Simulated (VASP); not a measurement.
## Sb2Ru: cell size against the level of theory

Aim: relax Sb2Ru at several levels and hold each cell against experiment. The levels: LDA, PBEsol, r2SCAN, r2SCAN + rVV10, vdW-DF-cx and BLYP + D3(BJ). The start is a cell from a database of measured crystal structures.

Program: VASP 6.6.1. Level of theory: LDA; plane waves and PAW (Sb, Ru_pv), in the first sound run; inputs show where later runs differ. Results are calculated unless marked as measured.

## 1. Starting point

Before any relaxation, the start is as follows. The structure is orthorhombic, space group Pnnm (No. 58). The conventional cell has a = 5.951 Å, b = 6.674 Å, c = 3.179 Å, α = 90.00°, β = 90.00°, γ = 90.00°. Sb has 3 Ru at 2.63 to 2.65 Å and 1 Sb at 2.86 Å nearest. Nearest to Ru lie 6 Sb at 2.63 to 2.65 Å. Farther neighbours are not listed.

As a file:

```xyz
6
Lattice="5.9514 0.0000 0.0000 0.0000 6.6743 0.0000 0.0000 0.0000 3.1790" Properties=species:S:1:pos:R:3 pbc="T T T"
Sb    1.0784    2.3961    0.0000
Sb    4.8730    4.2782    0.0000
Sb    4.0541    0.9411    1.5895
Sb    1.8973    5.7332    1.5895
Ru    0.0000    0.0000    0.0000
Ru    2.9757    3.3371    1.5895
```

## 2. Relaxation with LDA

The start need not lie at this functional's minimum. ISIF = 3 frees volume, shape and positions, and EDIFFG sets the threshold on forces and stress at which the search stops. LDA, the lowest rung, knows the local density alone.

File INCAR:

```
SYSTEM = Sb2Ru
PREC = Accurate
ENCUT = 520
EDIFF = 1E-06
NELM = 100
ISMEAR = -1
SIGMA = 0.05
LREAL = .FALSE.
ALGO = Normal
GGA = CA
NBANDS = 30
LASPH = .TRUE.
LORBIT = 11
LWAVE = .FALSE.
LCHARG = .FALSE.
KPAR = 4
IBRION = 2
NSW = 60
ISIF = 3
EDIFFG = -0.01
```

File POSCAR:

```
Sb2Ru
1.0
    5.9514000000      0.0000000000      0.0000000000
    0.0000000000      6.6743000000      0.0000000000
    0.0000000000      0.0000000000      3.1790000000
Sb Ru
4 2
Direct
    0.1812000000      0.3590000000      0.0000000000
    0.8188000000      0.6410000000      0.0000000000
    0.6812000000      0.1410000000      0.5000000000
    0.3188000000      0.8590000000      0.5000000000
    0.0000000000      0.0000000000      0.0000000000
    0.5000000000      0.5000000000      0.5000000000
```

File KPOINTS:

```
Automatic mesh
0
Gamma
5 4 8
0 0 0
```

Potentials, in the order of the species: Sb and Ru_pv (PBE family, release 64).

The run is started by

```
> mpirun -np 4 vasp_std
```

Log:

```text
[banner, memory and clock lines left out]
running    4 mpi-ranks, on    1 nodes
 distrk:  each k-point on    1 cores,    4 groups
 distr:  one band on    1 cores,    1 groups

 POSCAR found type information on POSCAR SbRu
 POSCAR found :  2 types and       6 ions
|                                                                             |
|               ----> ADVICE to this user running VASP <----                  |
|                                                                             |
|     You enforced a specific xc type in the INCAR file but a different       |
|     [... a line on the potential file left out ...]
|     I HOPE YOU KNOW WHAT YOU ARE DOING!                                     |
|                                                                             |

 LDA part: xc-table for (Slater(with rela. corr.)+CA(PZ))
 , standard interpolation
 POSCAR, INCAR and KPOINTS ok, starting setup
 FFT: planning ... GRIDC
 FFT: planning ... GRID_SOFT
 FFT: planning ... GRID
 WAVECAR not read
 entering main loop
       N       E                     dE             d eps       ncg     rms          rms(c)
DAV:   1     0.384009893120E+03    0.38401E+03   -0.23127E+04  3148   0.143E+03
DAV:   2    -0.214369200554E+02   -0.40545E+03   -0.38987E+03  3056   0.349E+02
DAV:   3    -0.429658301669E+02   -0.21529E+02   -0.20550E+02  3408   0.752E+01
DAV:   4    -0.434455051700E+02   -0.47968E+00   -0.47820E+00  3082   0.118E+01
DAV:   5    -0.434579179467E+02   -0.12413E-01   -0.12410E-01  3766   0.207E+00    0.153E+01
DAV:   6    -0.426916769476E+02    0.76624E+00   -0.34179E+00  3054   0.139E+01    0.482E+00
DAV:   7    -0.424697168838E+02    0.22196E+00   -0.17386E+00  3124   0.945E+00    0.550E+00
DAV:   8    -0.422875193869E+02    0.18220E+00   -0.61550E-01  2916   0.605E+00    0.484E-01
DAV:   9    -0.422879051091E+02   -0.38572E-03   -0.35261E-02  3480   0.926E-01    0.345E-01
DAV:  10    -0.422868055424E+02    0.10996E-02   -0.35407E-03  3130   0.416E-01    0.991E-02
DAV:  11    -0.422867881996E+02    0.17343E-04   -0.27126E-04  3040   0.106E-01    0.312E-02
DAV:  12    -0.422867846884E+02    0.35112E-05   -0.40020E-05  3146   0.412E-02    0.940E-03
DAV:  13    -0.422867844047E+02    0.28370E-06   -0.47397E-06  3004   0.140E-02
   1 F= -.42286784E+02 E0= -.42285233E+02  d E =-.422868E+02
 curvature:   0.00 expect dE= 0.000E+00 dE for cont linesearch  0.000E+00
 trial: gam= 0.00000 g(F)=  0.985E-02 g(S)=  0.777E-01 ort = 0.000E+00 (trialstep = 0.100E+01)
 search vector abs. value=  0.876E-01
 bond charge predicted
       N       E                     dE             d eps       ncg     rms          rms(c)
DAV:   1    -0.437797532620E+02   -0.14930E+01   -0.23512E+01  2808   0.416E+01    0.120E+01
DAV:   2    -0.431450396053E+02    0.63471E+00   -0.14472E+01  2878   0.289E+01    0.714E+00
DAV:   3    -0.422857061480E+02    0.85933E+00   -0.32564E+00  2866   0.146E+01    0.176E+00
DAV:   4    -0.422717921773E+02    0.13914E-01   -0.20539E-01  2838   0.244E+00    0.866E-01
DAV:   5    -0.422645108442E+02    0.72813E-02   -0.25116E-02  3024   0.120E+00    0.719E-01
DAV:   6    -0.422631564405E+02    0.13544E-02   -0.75710E-03  3082   0.443E-01    0.146E-01
DAV:   7    -0.422632342836E+02   -0.77843E-04   -0.56808E-04  3052   0.125E-01    0.588E-02
DAV:   8    -0.422632279445E+02    0.63392E-05   -0.75357E-05  3296   0.580E-02    0.154E-02
DAV:   9    -0.422632280414E+02   -0.96931E-07   -0.51265E-06  2776   0.152E-02
   2 F= -.42263228E+02 E0= -.42261402E+02  d E =0.235564E-01
[...]
3 F= -.42304456E+02 E0= -.42302806E+02  d E =-.176714E-01
[...]
4 F= -.42307430E+02 E0= -.42305757E+02  d E =-.297373E-02
[...]
5 F= -.42307736E+02 E0= -.42306051E+02  d E =-.327995E-02
[...]
6 F= -.42307839E+02 E0= -.42306163E+02  d E =-.103174E-03
[...]
7 F= -.42307848E+02 E0= -.42306171E+02  d E =-.112610E-03
 curvature:  -0.40 expect dE=-0.173E-04 dE for cont linesearch -0.630E-08
 trial: gam= 0.15391 g(F)=  0.710E-05 g(S)=  0.361E-04 ort =-0.226E-05 (trialstep = 0.916E+00)
 search vector abs. value=  0.501E-04
 bond charge predicted
       N       E                     dE             d eps       ncg     rms          rms(c)
DAV:   1    -0.423080243345E+02   -0.17563E-03   -0.47659E-03  2724   0.463E-01    0.923E-02
DAV:   2    -0.423079245118E+02    0.99823E-04   -0.71528E-04  2920   0.211E-01    0.508E-02
DAV:   3    -0.423078756117E+02    0.48900E-04   -0.16365E-04  3046   0.996E-02    0.203E-02
DAV:   4    -0.423078661866E+02    0.94252E-05   -0.36415E-05  3064   0.379E-02    0.604E-03
DAV:   5    -0.423078663416E+02   -0.15508E-06   -0.23941E-06  2158   0.877E-03
   8 F= -.42307866E+02 E0= -.42306184E+02  d E =-.179798E-04
 trial-energy change:   -0.000018  1 .order   -0.000018   -0.000039    0.000002
 step:   0.8664(harm=  0.8664)  dis= 0.00028  next Energy=   -42.307867 (dE=-0.185E-04)
 reached required accuracy - stopping structural energy minimisation
```

Wall time 98 s (4 MPI ranks of Intel Xeon 6975P-C (Granite Rapids), shared host); peak memory 1.2 GiB; 6.5 min of CPU time.

The logs omit lines about the potential files and the build; timing stands in the text.

From OUTCAR (step 2):

```text
ion  position               nearest neighbor table
   1  0.181  0.359  0.000-   5 2.63   6 2.65   6 2.65   2 2.86   3 3.67   3 3.67   3 3.67   3 3.67

  LATTYP: Found a simple orthorhombic cell.
 ALAT       =     3.1790000000
 B/A-ratio  =     1.8720981441
 C/A-ratio  =     2.0994966971

 Subroutine GETGRP returns: Found  8 space group operations
 (whereof  4 operations were pure point group operations)

The static configuration has the point symmetry C_2h.
 The point group associated with its full space group is D_2h.

 Found     45 irreducible k-points:

   k-points           NKPTS =     45   k-points in BZ     NKDIM =     45   number of bands    NBANDS=     30

   dimension x,y,z NGX =    48 NGY =   50 NGZ =   24
   dimension x,y,z NGXF=    96 NGYF=  100 NGZF=   48

   ENCUT  =  520.0 eV  38.22 Ry    6.18 a.u.  11.07 12.41  5.91*2*pi/ulx,y,z

   NELECT =      48.0000    total number of electrons

 k-points in reciprocal lattice and weights: Automatic mesh
   0.00000000  0.00000000  0.00000000       0.006
   0.20000000  0.00000000  0.00000000       0.013
   0.40000000  0.00000000  0.00000000       0.013
   0.00000000  0.25000000  0.00000000       0.013
   0.20000000  0.25000000  0.00000000       0.025
   0.40000000  0.25000000  0.00000000       0.025
   0.00000000  0.50000000  0.00000000       0.006
   0.20000000  0.50000000  0.00000000       0.013
   0.40000000  0.50000000  0.00000000       0.013
[...]
0.20000000  0.50000000  0.50000000       0.013
   0.40000000  0.50000000  0.50000000       0.013

 average (electrostatic) potential at core
       1 -82.3435       2 -82.3435       3 -82.3435       4 -82.3435       5 -69.2585
       6 -69.2585

 E-fermi :   9.6037

 k-point     1 :       0.0000    0.0000    0.0000
  band No.  band energies     occupation
    ...
     20       7.8218      2.00000
     21       8.4053      2.00000
     22       8.8932      2.00000
     23       8.8986      2.00000
     24       8.9254      2.00000
     25      11.3720      0.00000
     26      12.0338      0.00000
     27      13.1035      0.00000
     28      13.5749      0.00000
     29      14.3322      0.00000
    ...

 k-point     2 :       0.2000    0.0000    0.0000
  band No.  band energies     occupation
    ...
     20       7.8062      2.00000
     21       8.8143      2.00000
     22       8.8145      2.00000
     23       8.8594      2.00000
     24       8.8995      2.00000
     25      11.5181      0.00000
     26      12.3769      0.00000
     27      12.8640      0.00000
     28      13.2535      0.00000
     29      14.5370      0.00000
    ...

 k-point     3 :       0.4000    0.0000    0.0000
  band No.  band energies     occupation
    ...
     20       7.8695      2.00000
     21       8.7348      2.00000
     22       8.8258      2.00000
     23       8.8485      2.00000
     24       8.9970      1.99999
     25      12.1287      0.00000
     26      12.4181      0.00000
     27      13.2857      0.00000
     28      13.4646      0.00000
     29      14.1120      0.00000
    ...

  Total       -0.0120237     -0.0172300     -0.0104466      0.0000000      0.0000000      0.0000000
  in kB       -0.1549624     -0.2220612     -0.1346356      0.0000000      0.0000000      0.0000000
  external PRESSURE =      -0.1705530 kB  Pullay stress =       0.0000000 kB

  energy-cutoff  :      520.00
  volume of cell :      124.32
      direct lattice vectors                 reciprocal lattice vectors
     5.926880202 -0.000000000  0.000000000     0.168722830  0.000000000  0.000000000
    -0.000000000  6.630137844  0.000000000     0.000000000  0.150826427  0.000000000
     0.000000000  0.000000000  3.163553259     0.000000000  0.000000000  0.316100258

 POSITION                                       TOTAL-FORCE (eV/Angst)
 -----------------------------------------------------------------------------------
      1.08256      2.36794      0.00000        -0.001460     -0.000790      0.000000
      4.84432      4.26219      0.00000         0.001460      0.000790      0.000000
      4.04600      0.94712      1.58178        -0.001460      0.000790      0.000000
      1.88088      5.68301      1.58178         0.001460     -0.000790      0.000000
     -0.00000      6.63014      0.00000         0.000000     -0.000000      0.000000
      2.96344      3.31507      1.58178        -0.000000     -0.000000      0.000000
 -----------------------------------------------------------------------------------
    total drift:                               -0.000000     -0.000000     -0.000000

  FREE ENERGIE OF THE ION-ELECTRON SYSTEM (eV)
  ---------------------------------------------------
  free  energy   TOTEN  =       -42.3078663416 eV

  energy  without entropy=      -42.3045021926  energy(sigma->0) =      -42.30618427

 reached required accuracy - stopping structural energy minimisation

 total charge
# of ion       s       p       d       tot
------------------------------------------
    1        1.157   1.257   0.072   2.485
    2        1.157   1.257   0.072   2.485
    3        1.157   1.257   0.072   2.485
    4        1.157   1.257   0.072   2.485
    5        0.308   6.263   6.198  12.769
    6        0.308   6.263   6.198  12.769
--------------------------------------------------
tot          5.246  17.553  12.681  35.480

[... 3 further parts left out ...]
```

The gap is read on the k-mesh alone, so it is an upper bound where the band edges lie off the mesh. The PAW data sets were made with PBE, though LDA sets exist; this is a small mismatch. The run keeps the 8 symmetry operations of its start, so it cannot find a distortion of lower symmetry.

Step by step:

| step | energy less that of the first step (eV) | largest force (eV/Å) | pressure (GPa) | volume (Å³) |
| --- | --- | --- | --- | --- |
| 1 | 0.0000 | 0.2259 | -2.25 | 126.27 |
| 2 | 0.0236 | 0.0729 | 4.24 | 120.95 |
| 3 | -0.0177 | 0.1495 | 0.18 | 124.12 |
| 4 | -0.0206 | 0.0517 | 0.05 | 124.24 |
| 5 | -0.0210 | 0.0141 | -0.01 | 124.29 |
| 6 | -0.0211 | 0.0098 | 0.03 | 124.27 |
| 7 | -0.0211 | 0.0061 | 0.02 | 124.28 |
| 8 | -0.0211 | 0.0017 | -0.02 | 124.32 |

| conventional cell, symmetrised | before | after | change |
| --- | --- | --- | --- |
| a (Å) | 5.951 | 5.927 | -0.4 % |
| b (Å) | 6.674 | 6.630 | -0.7 % |
| c (Å) | 3.179 | 3.164 | -0.5 % |
| volume (Å³/atom) | 21.05 | 20.72 | -1.6 % |

The atoms that moved most (Å, as changes of fractional coordinates times the final cell):

| atom | dx | dy | dz | length |
| --- | --- | --- | --- | --- |
| Sb1 | 0.009 | -0.012 | 0.000 | 0.015 |
| Sb3 | 0.009 | 0.012 | 0.000 | 0.015 |
| Sb2 | -0.009 | 0.012 | 0.000 | 0.015 |
| Sb4 | -0.009 | -0.012 | 0.000 | 0.015 |

The relaxed structure:

```
Sb Ru
1.0
     5.92688    0.00000    0.00000
     0.00000    6.63014    0.00000
     0.00000    0.00000    3.16355
Sb Ru
4 2
Cartesian
  1.0826 2.3679 0.0000
  4.8443 4.2622 0.0000
  4.0460 0.9471 1.5818
  1.8809 5.6830 1.5818
  0.0000 0.0000 0.0000
  2.9634 3.3151 1.5818
```

This step gave:

| Quantity | Value |
| --- | --- |
| electrons | 48 |
| bands | 30 |
| irreducible k-points | 45 |
| symmetry operations | 8 |
| free energy (TOTEN) | -42.31 eV |
| energy at zero smearing | -42.31 eV |
| Fermi energy | 9.604 eV |
| pressure | -0.01706 GPa |
| metallic | no |
| valence top at k | 0.4, 0.5, 0.5 |
| conduction bottom at k | 0, 0, 0.25 |
| least direct gap at k | 0, 0.25, 0.25 |
| SCF cycles over all ionic steps | 57 |
| gap on the k-mesh | 0.1021 eV |
| least direct gap on the k-mesh | 0.4369 eV |

It ends with a largest force of 0.002 eV/Å and a pressure of -0.02 GPa. The volume lies -1.6 % from that of the database's start, which holds the thermal and zero-point expansion of its experiment. The conventional cell has a = 5.927, b = 6.630 and c = 3.164 Å.

(Part 1 of 3 ends here.)

[Lines on the potential files, build, host, timing and source positions are cut from VASP's logs without a mark.]

[Logs are printed without paths, hosts, clocks, repeated set-up lines and the standing remarks that a program may print on its own settings, such as how far it seeks lower states.]

[Hosts, paths, dates, database ids (printed as entryN), source tags and the programs' standing remarks are cut or masked in the printed files.]

[A measured line is paired with the nearest computed mode of its activity, which favours agreement.]

[In band tables of VASP the shares of atoms and orbitals are scaled to a sum of 1 inside the atoms' spheres.]
